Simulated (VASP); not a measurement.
# Rb3Mg (Imm2) in VASP: settings compared

The runs below take Rb3Mg through single point, with PBE, PBE+D3(BJ).

All numbers are computed with VASP 6.6.1; they aren't measurements. Logs are shortened: lines on timing, memory, paths and dates and some standing lists are left out, and cuts for length are marked.

### Step 1. Starting point

The structure is orthorhombic, space group Imm2 (No. 44). Conventional cell: a = 5.035 Å, b = 14.565 Å, c = 7.422 Å, α = 90.00°, β = 90.00°, γ = 90.00°. Rb (site symmetry m) has 2 Mg at 4.00 Å as nearest neighbours. Around Rb (site symmetry mm2) lie 2 Mg at 4.18 Å. Around Mg (site symmetry mm2) lie 6 Rb at 4.00 to 4.18 Å.

The cell comes from a database or a generator and needn't be the stable form of this composition.

### Step 2. Single point, PBE

INCAR reads:

```
ALGO = Normal
EDIFF = 1E-7
ENCUT = 520
GGA = PE
ISIF = 2
ISMEAR = 0
LASPH = True
LCHARG = True
LELF = True
LREAL = False
LVHAR = True
LWAVE = False
NBANDS = 22
NELM = 60
PREC = Accurate
SIGMA = 0.1
```

KPOINTS reads:

```
k-points
0
Gamma
  4 4 4
```

POSCAR reads:

```
Rb3Mg
1.0
   -2.5175920000      7.2825310000      3.7112350000
    2.5175920000     -7.2825310000      3.7112350000
    2.5175920000      7.2825310000     -3.7112350000
Rb Mg
3 1
Direct
    0.2405160000      0.9491490000      0.2913670000
    0.9096170000      0.4096170000      0.5000000000
    0.6577820000      0.9491490000      0.7086330000
    0.3587560000      0.3587560000      0.0000000000
```

Potentials or basis: VASP PAW PBE potentials, release 64 (Rb_sv, Mg).

Launch:

```sh
$ cat potpaw_PBE.64/Rb_sv/POTCAR potpaw_PBE.64/Mg/POTCAR > POTCAR
$ mpirun -np 1 vasp_std > vasp.out
```

OUTCAR:

```text
EDIFF = 1E-7
   ENCUT = 520
   GGA = PE
   ISIF = 2
   ISMEAR = 0
   LASPH = True
   LREAL = False
   NELM = 60
   PREC = Accurate

 ion  position               nearest neighbor table
   1  0.241  0.949  0.291-   4 4.00   4 4.00   2 4.57   3 4.64   3 4.64   3 4.64   3 4.64   2 4.94
                             2 4.94   2 5.03
   2  0.910  0.410  0.500-   4 4.18   4 4.18   3 4.57   1 4.57   3 4.94   1 4.94   3 4.94   1 4.94
                             3 5.03   1 5.03
   3  0.658  0.949  0.709-   4 4.00   4 4.00   2 4.57   1 4.64   1 4.64   1 4.64   1 4.64   2 4.94
                             2 4.94   2 5.03
   4  0.359  0.359  0.000-   3 4.00   1 4.00   3 4.00   1 4.00   2 4.18   2 4.18

  LATTYP: Found a body centered orthorhombic cell.
 ALAT       =     5.0351840000
 B/A-ratio  =     1.4741209060
 C/A-ratio  =     2.8926573488

  Lattice vectors:

 A1 = (  -2.5175920000,   7.2825310000,  -3.7112350000)
 A2 = (   2.5175920000,   7.2825310000,   3.7112350000)
 A3 = (   2.5175920000,  -7.2825310000,  -3.7112350000)

Analysis of symmetry for initial positions (statically):
=====================================================================
 Subroutine PRICEL returns:
 Original cell was already a primitive cell.

 Routine SETGRP: Setting up the symmetry group for a
 body centered orthorhombic supercell.

 Subroutine GETGRP returns: Found  4 space group operations
 (whereof  4 operations were pure point group operations)
 out of a pool of  8 trial point group operations.

The static configuration has the point symmetry C_2v.

Analysis of symmetry for dynamics (positions and initial velocities):
=====================================================================
 Subroutine PRICEL returns:
 Original cell was already a primitive cell.

 Routine SETGRP: Setting up the symmetry group for a
 body centered orthorhombic supercell.

 Subroutine GETGRP returns: Found  4 space group operations
 (whereof  4 operations were pure point group operations)
 out of a pool of  8 trial point group operations.

The dynamic configuration has the point symmetry C_2v.

 Subroutine INISYM returns: Found  4 space group operations
 (whereof  4 operations are pure point group operations),
 and found     1 'primitive' translations

----------------------------------------------------------------------------------------

                                     Primitive cell

  volume of cell :     272.1737

  direct lattice vectors                    reciprocal lattice vectors
    -2.517592000  7.282531000  3.711235000     0.000000000  0.068657449  0.134726041
     2.517592000 -7.282531000  3.711235000     0.198602474  0.000000000  0.134726041
     2.517592000  7.282531000 -3.711235000     0.198602474  0.068657449  0.000000000

  length of vectors
     8.552589811  8.552589811  8.552589811     0.151211612  0.239987602  0.210135166

  position of ions in fractional coordinates (direct lattice)
     0.240516000  0.949149000  0.291367000
     0.909617000  0.409617000  0.500000000
     0.657782000  0.949149000  0.708633000
     0.358756000  0.358756000  0.000000000

  ion indices of the primitive-cell ions
   primitive index   ion index
                 1           1
                 2           2
                 3           3
                 4           4

----------------------------------------------------------------------------------------

 KPOINTS: k-points

Automatic generation of k-mesh.
 Grid dimensions read from file:
 generate k-points for:    4    4    4

 Generating k-lattice:

  Cartesian coordinates                     Fractional coordinates (reciprocal lattice)
     0.000000000  0.017164362  0.033681510     0.250000000  0.000000000 -0.000000000
     0.049650619  0.000000000  0.033681510     0.000000000  0.250000000  0.000000000
     0.049650619  0.017164362  0.000000000    -0.000000000  0.000000000  0.250000000

  Length of vectors
     0.037802903  0.059996900  0.052533792

  Shift w.r.t. Gamma in fractional coordinates (k-lattice)
     0.000000000  0.000000000  0.000000000

 Subroutine IBZKPT returns following result:
 ===========================================

 Found     18 irreducible k-points:

 Following reciprocal coordinates:
            Coordinates               Weight
  0.000000  0.000000  0.000000      1.000000
  0.250000  0.000000  0.000000      4.000000
  0.500000  0.000000  0.000000      2.000000
  0.000000  0.250000  0.000000      4.000000
  0.250000  0.250000  0.000000      8.000000
  0.500000  0.250000  0.000000      8.000000
[... 10 lines left out ...]
 -0.250000 -0.250000  0.250000      2.000000
  0.500000  0.500000  0.500000      1.000000
   k-points           NKPTS =     18   k-points in BZ     NKDIM =     18   number of bands    NBANDS=     22
   number of dos      NEDOS =    301   number of ions     NIONS =      4
   total plane-waves  NPLWV = 262144
   dimension x,y,z NGX =    64 NGY =   64 NGZ =   64
   dimension x,y,z NGXF=   128 NGYF=  128 NGZF=  128
   ions per type =               3   1
   NGX,Y,Z   is equivalent  to a cutoff of  12.44, 12.44, 12.44 a.u.
   NGXF,Y,Z  is equivalent  to a cutoff of  24.88, 24.88, 24.88 a.u.
 SYSTEM =  unknown system
   PREC   = accura    normal or accurate (medium, high low for compatibility)
   ISTART =      0    job   : 0-new  1-cont  2-samecut
   ICHARG =      2    charge: 1-file 2-atom 10-const
   ISPIN  =      1    spin polarized calculation?
   LNONCOLLINEAR =      F non collinear calculations
   LSORBIT =      F    spin-orbit coupling
   LASPH  =      T    aspherical Exc in radial PAW
   ENCUT  =  520.0 eV  38.22 Ry    6.18 a.u.  15.90 15.90 15.90*2*pi/ulx,y,z
   NELM   =     60;   NELMIN=  2; NELMDL= -5     # of ELM steps
   EDIFF  = 0.1E-06   stopping-criterion for ELM
   LREAL  =      F    real-space projection
   EDIFFG = 0.1E-05   stopping-criterion for IOM
   NSW    =      0    number of steps for IOM
   IBRION =     -1    ionic relax: 0-MD 1-quasi-New 2-CG
   NFREE  =      0    steps in history (QN), initial steepest desc. (CG)
   ISIF   =      2    stress and relaxation
   ISYM   =      2    0-nonsym 1-usesym 2-fastsym
   POTIM  = 0.5000    time-step for ionic-motion
   TEBEG  =    0.0;   TEEND  =   0.0 temperature during run
   PSTRESS=    0.0 pullay stress
   NELECT =      29.0000    total number of electrons
   NUPDOWN=      -1.0000    fix difference up-down
   EMIN   =  10.00;   EMAX   =-10.00  energy-range for DOS
   EFERMI =   0.00;   METHOD = LEGACY
   ISMEAR =     0;   SIGMA  =   0.10  broadening in eV -4-tet -1-fermi 0-gaus
   EFERMI_NEDOS =   21; number of points for ismear=-14 and -15
   IALGO  =     38    algorithm
   IMIX   =      4    mixing-type and parameters
     AMIX     =   0.40;   BMIX     =  1.00
     AMIX_MAG =   1.60;   BMIX_MAG =  1.00
  volume/ion in A,a.u.               =      68.04       459.18
  Fermi-wavevector in a.u.,A,eV,Ry     =   0.776114  1.466643  8.195507  0.602353
  Thomas-Fermi vector in A             =   1.878523
   LORBIT       =      0    0 simple, 1 ext, 2 COOP (PROOUT), +10 PAW based schemes
   GGA     = PE    functional components
   LHFCALC =     F    Hartree Fock is set to
   AEXX    =    0.0000 exact exchange contribution
   IVDW    =     0    specifies the selected vdW correction
   LEPSILON=     F    determine dielectric tensor
   LRPA    =     F    only Hartree local field effects (RPA)
 non-spin polarized calculation
 Gauss-broadening in eV      SIGMA  =   0.10
  energy-cutoff  :      520.00
  volume of cell :      272.17
 maximum number of plane-waves:      7363
   NGX = 31   NGY = 31   NGZ = 31

 number of electron      29.0000000 magnetization

 Free energy of the ion-electron system (eV)
  ---------------------------------------------------
  ext. energy  EPLUGINS =         0.00000000
  ---------------------------------------------------
  free energy    TOTEN  =        -3.68508292 eV

  energy without entropy =       -3.67556228  energy(sigma->0) =       -3.68032260

 E-fermi :   0.3582     XC(G=0):  -6.0125

 val. band max:        0.2920955147   @ k =   0.5000   0.2500   0.0000
 cond. band min:       0.3707719524   @ k =   0.5000   0.5000   0.5000
 fundamental gap:      0.0786764377
 Fermi energy:         0.3581774998

 k-point     1 :       0.0000    0.0000    0.0000
  band No.  band energies     occupation
      1     -28.3850      2.00000
      2     -28.3765      2.00000
      3     -28.3108      2.00000
      4     -12.5831      2.00000
      5     -12.5038      2.00000
      6     -12.4789      2.00000
[... 14 lines left out ...]
     21       3.1472      0.00000
     22       3.6713      0.00000

 k-point     2 :       0.2500    0.0000    0.0000
  band No.  band energies     occupation
      1     -28.3837      2.00000
      2     -28.3777      2.00000
      3     -28.3109      2.00000
      4     -12.5738      2.00000
      5     -12.5010      2.00000
      6     -12.4799      2.00000
[... 14 lines left out ...]
     21       3.1406      0.00000
     22       3.6495      0.00000

 k-point     3 :       0.5000    0.0000    0.0000
  band No.  band energies     occupation
      1     -28.3807      2.00000
      2     -28.3807      2.00000
      3     -28.3109      2.00000
      4     -12.5474      2.00000
      5     -12.5258      2.00000
      6     -12.4655      2.00000
[... 14 lines left out ...]
     21       2.9793      0.00000
     22       3.1444      0.00000
[... 326 lines left out ...]
 k-point    17 :      -0.2500   -0.2500    0.2500
  band No.  band energies     occupation
      1     -28.3808      2.00000
      2     -28.3807      2.00000
      3     -28.3109      2.00000
      4     -12.5453      2.00000
      5     -12.5279      2.00000
      6     -12.4645      2.00000
[... 14 lines left out ...]
     21       3.0679      0.00000
     22       3.2777      0.00000

 k-point    18 :       0.5000    0.5000    0.5000
  band No.  band energies     occupation
      1     -28.3848      2.00000
      2     -28.3766      2.00000
      3     -28.3110      2.00000
      4     -12.5863      2.00000
      5     -12.4771      2.00000
      6     -12.4704      2.00000
[... 14 lines left out ...]
     21       3.1254      0.00000
     22       3.3395      0.00000

------------------------ aborting loop because EDIFF is reached ----------------------------------------

  FORCE on cell =-STRESS in cart. coord.  units (eV):
  Direction    XX          YY          ZZ          XY          YZ          ZX
  --------------------------------------------------------------------------------------
  -------------------------------------------------------------------------------------
  Total       -0.4222693      0.2947661      0.0831486      0.0000000      0.0000000      0.0000000
  in kB       -2.4857301      1.7351697      0.4894622      0.0000000      0.0000000      0.0000000
  external PRESSURE =      -0.0870327 kB  Pullay stress =       0.0000000 kB

 VOLUME and BASIS-vectors are now :
 -----------------------------------------------------------------------------
  energy-cutoff  :      520.00
  volume of cell :      272.17
      direct lattice vectors                 reciprocal lattice vectors
    -2.517592000  7.282531000  3.711235000     0.000000000  0.068657449  0.134726041
     2.517592000 -7.282531000  3.711235000     0.198602474  0.000000000  0.134726041
     2.517592000  7.282531000 -3.711235000     0.198602474  0.068657449  0.000000000

 POSITION                                       TOTAL-FORCE (eV/Angst)
 -----------------------------------------------------------------------------------
      2.51759     -3.03875      3.33379        -0.000000     -0.007456     -0.015870
      0.00000      7.28253      3.04037        -0.000000      0.000000     -0.000029
      2.51759      3.03875      3.33379        -0.000000      0.007456     -0.015870
      0.00000      0.00000      2.66286         0.000000      0.000000      0.031769
 -----------------------------------------------------------------------------------
    total drift:                                0.000000     -0.000000      0.000000

  FREE ENERGIE OF THE ION-ELECTRON SYSTEM (eV)
  ---------------------------------------------------
  free  energy   TOTEN  =        -3.6850829202 eV

  energy  without entropy=       -3.6755622756  energy(sigma->0) =       -3.68032260
```

It took 3.2 min on 1 thread of AMD EPYC 7R43 (Zen 3), shared host; peak memory 0.55 GiB.

Results:

- Free energy: -3.6851 eV
- Pressure: 0.0 GPa
- Largest force: 0.032 eV/Å
- Band gap on the k mesh: none (metal or under the smearing width)

Forces on the atoms (eV/Å):
```
Rb   0.000 -0.007 -0.016
Rb   0.000  0.000  0.000
Rb   0.000  0.007 -0.016
Mg   0.000  0.000  0.032
```

Stress tensor (GPa, compression positive):
```
-0.25  0.00  0.00
 0.00  0.17  0.00
 0.00  0.00  0.05
```

Levels at points of the mesh, in eV from the Fermi level:
```csv
k point,band 12,band 13,band 14,band 15,band 16,band 17
"(0.00, 0.00, 0.00)",-12.72,-3.12,-0.45,0.19,0.41,1.05
"(0.50, 0.00, 0.00)",-12.72,-2.71,-1.29,-0.36,0.09,1.66
"(0.00, 0.50, 0.00)",-12.72,-2.02,-0.38,0.25,0.42,0.57
"(0.50, 0.50, 0.00)",-12.73,-2.03,-0.78,0.33,0.59,0.63
"(0.50, 0.50, 0.50)",-12.72,-2.79,-1.50,0.01,0.42,1.57
```

Caveat: the k mesh is coarse (spacing up to 0.38 Å⁻¹), so the values aren't converged.

### Step 3. Single point, PBE+D3(BJ)

INCAR reads:

```
  ALGO = Normal
  EDIFF = 1E-7
  ENCUT = 520
  GGA = PE
  ISIF = 2
  ISMEAR = 0
  ISYM = 0
  IVDW = 12
  LASPH = T
  LCHARG = F
  LREAL = F
  LWAVE = F
  NBANDS = 22
  NELM = 100
  PREC = Accurate
  SIGMA = 0.1
```

KPOINTS reads:

```
Automatic mesh
0
Gamma
  2 2 2
  0.69 0.24 0.82
```

POSCAR is that of step 2.

Potentials or basis: VASP PAW PBE potentials, release 64 (Rb_sv, Mg).

Launch:

```sh
$ cat potpaw_PBE.64/Rb_sv/POTCAR potpaw_PBE.64/Mg/POTCAR > POTCAR
$ mpirun -np 1 vasp_std > vasp.out
```

Run time: 7.1 min. Hardware: 1 thread of AMD EPYC 7R43 (Zen 3), shared host; peak memory 0.61 GiB.

It converged, with:

- Free energy: -4.1782 eV
- Pressure: -0.4 GPa
- Largest force: 0.049 eV/Å
- Band gap on the k mesh: none (metal or under the smearing width)
- Dispersion energy per atom: -0.126 eV

Forces in eV/Å, atoms in the order of the input:
```
Rb   0.000  0.041 -0.026
Rb   0.000  0.000  0.035
Rb   0.000 -0.041 -0.026
Mg   0.000  0.000  0.017
```

Stress tensor (GPa, compression positive):
```
-0.19  0.00  0.00
 0.00 -0.48  0.00
 0.00  0.00 -0.43
```

Levels at points of the mesh, in eV from the Fermi level:
| k point | band 11 | band 12 | band 13 | band 14 | band 15 | band 16 | band 17 | band 18 |
| --- | --- | --- | --- | --- | --- | --- | --- | --- |
| (-0.15, 0.12, -0.09) | -12.85 | -12.83 | -3.07 | -0.74 | 0.26 | 0.43 | 0.73 | 1.29 |

Caveat: the k mesh is coarse (spacing up to 0.75 Å⁻¹), so the values aren't converged; pairwise dispersion overbinds metals, which lowers pressure and volume.

### Step 4. Single point, PBE

INCAR reads:

```
PREC = Accurate ; ENCUT = 520
EDIFF = 1E-7 ; ISMEAR = 0
SIGMA = 0.1 ; LREAL = F
LASPH = T ; NELM = 100
ALGO = Normal ; ISIF = 2
LWAVE = F ; LCHARG = T
GGA = PE ; LELF = T
LVHAR = T ; NBANDS = 22
```

KPOINTS reads:

```
Automatic mesh
0
Gamma
  4 4 4
```

POSCAR is that of step 3.

Launch:

```sh
$ cat potpaw_PBE.64/Rb_sv/POTCAR potpaw_PBE.64/Mg/POTCAR > POTCAR
$ mpirun -np 1 vasp_std > vasp.out
```

Run time: 3.8 min. Hardware: 1 thread of AMD EPYC 7R43 (Zen 3), shared host; peak memory 0.55 GiB.

The run converged. Its results:

```
Free energy            : -3.6851 eV
Pressure               : 0.0 GPa
Largest force          : 0.032 eV/Å
Band gap on the k mesh : none (metal or under the smearing width)
```

Forces in eV/Å, atoms in the order of the input:
```
Rb   0.000 -0.007 -0.016
Rb   0.000  0.000  0.000
Rb   0.000  0.007 -0.016
Mg   0.000  0.000  0.032
```

Stress tensor (GPa, compression positive):
```
-0.25  0.00  0.00
 0.00  0.17  0.00
 0.00  0.00  0.05
```

Levels at points of the mesh, in eV from the Fermi level:
```tsv
k point	band 12	band 13	band 14	band 15	band 16	band 17
(0.00, 0.00, 0.00)	-12.72	-3.12	-0.45	0.19	0.41	1.05
(0.50, 0.00, 0.00)	-12.72	-2.71	-1.29	-0.36	0.09	1.66
(0.00, 0.50, 0.00)	-12.72	-2.02	-0.38	0.25	0.42	0.57
(0.50, 0.50, 0.00)	-12.73	-2.03	-0.78	0.33	0.59	0.63
(0.50, 0.50, 0.50)	-12.72	-2.79	-1.50	0.01	0.42	1.57
```

Caveat: the k mesh is coarse (spacing up to 0.38 Å⁻¹), so the values aren't converged.
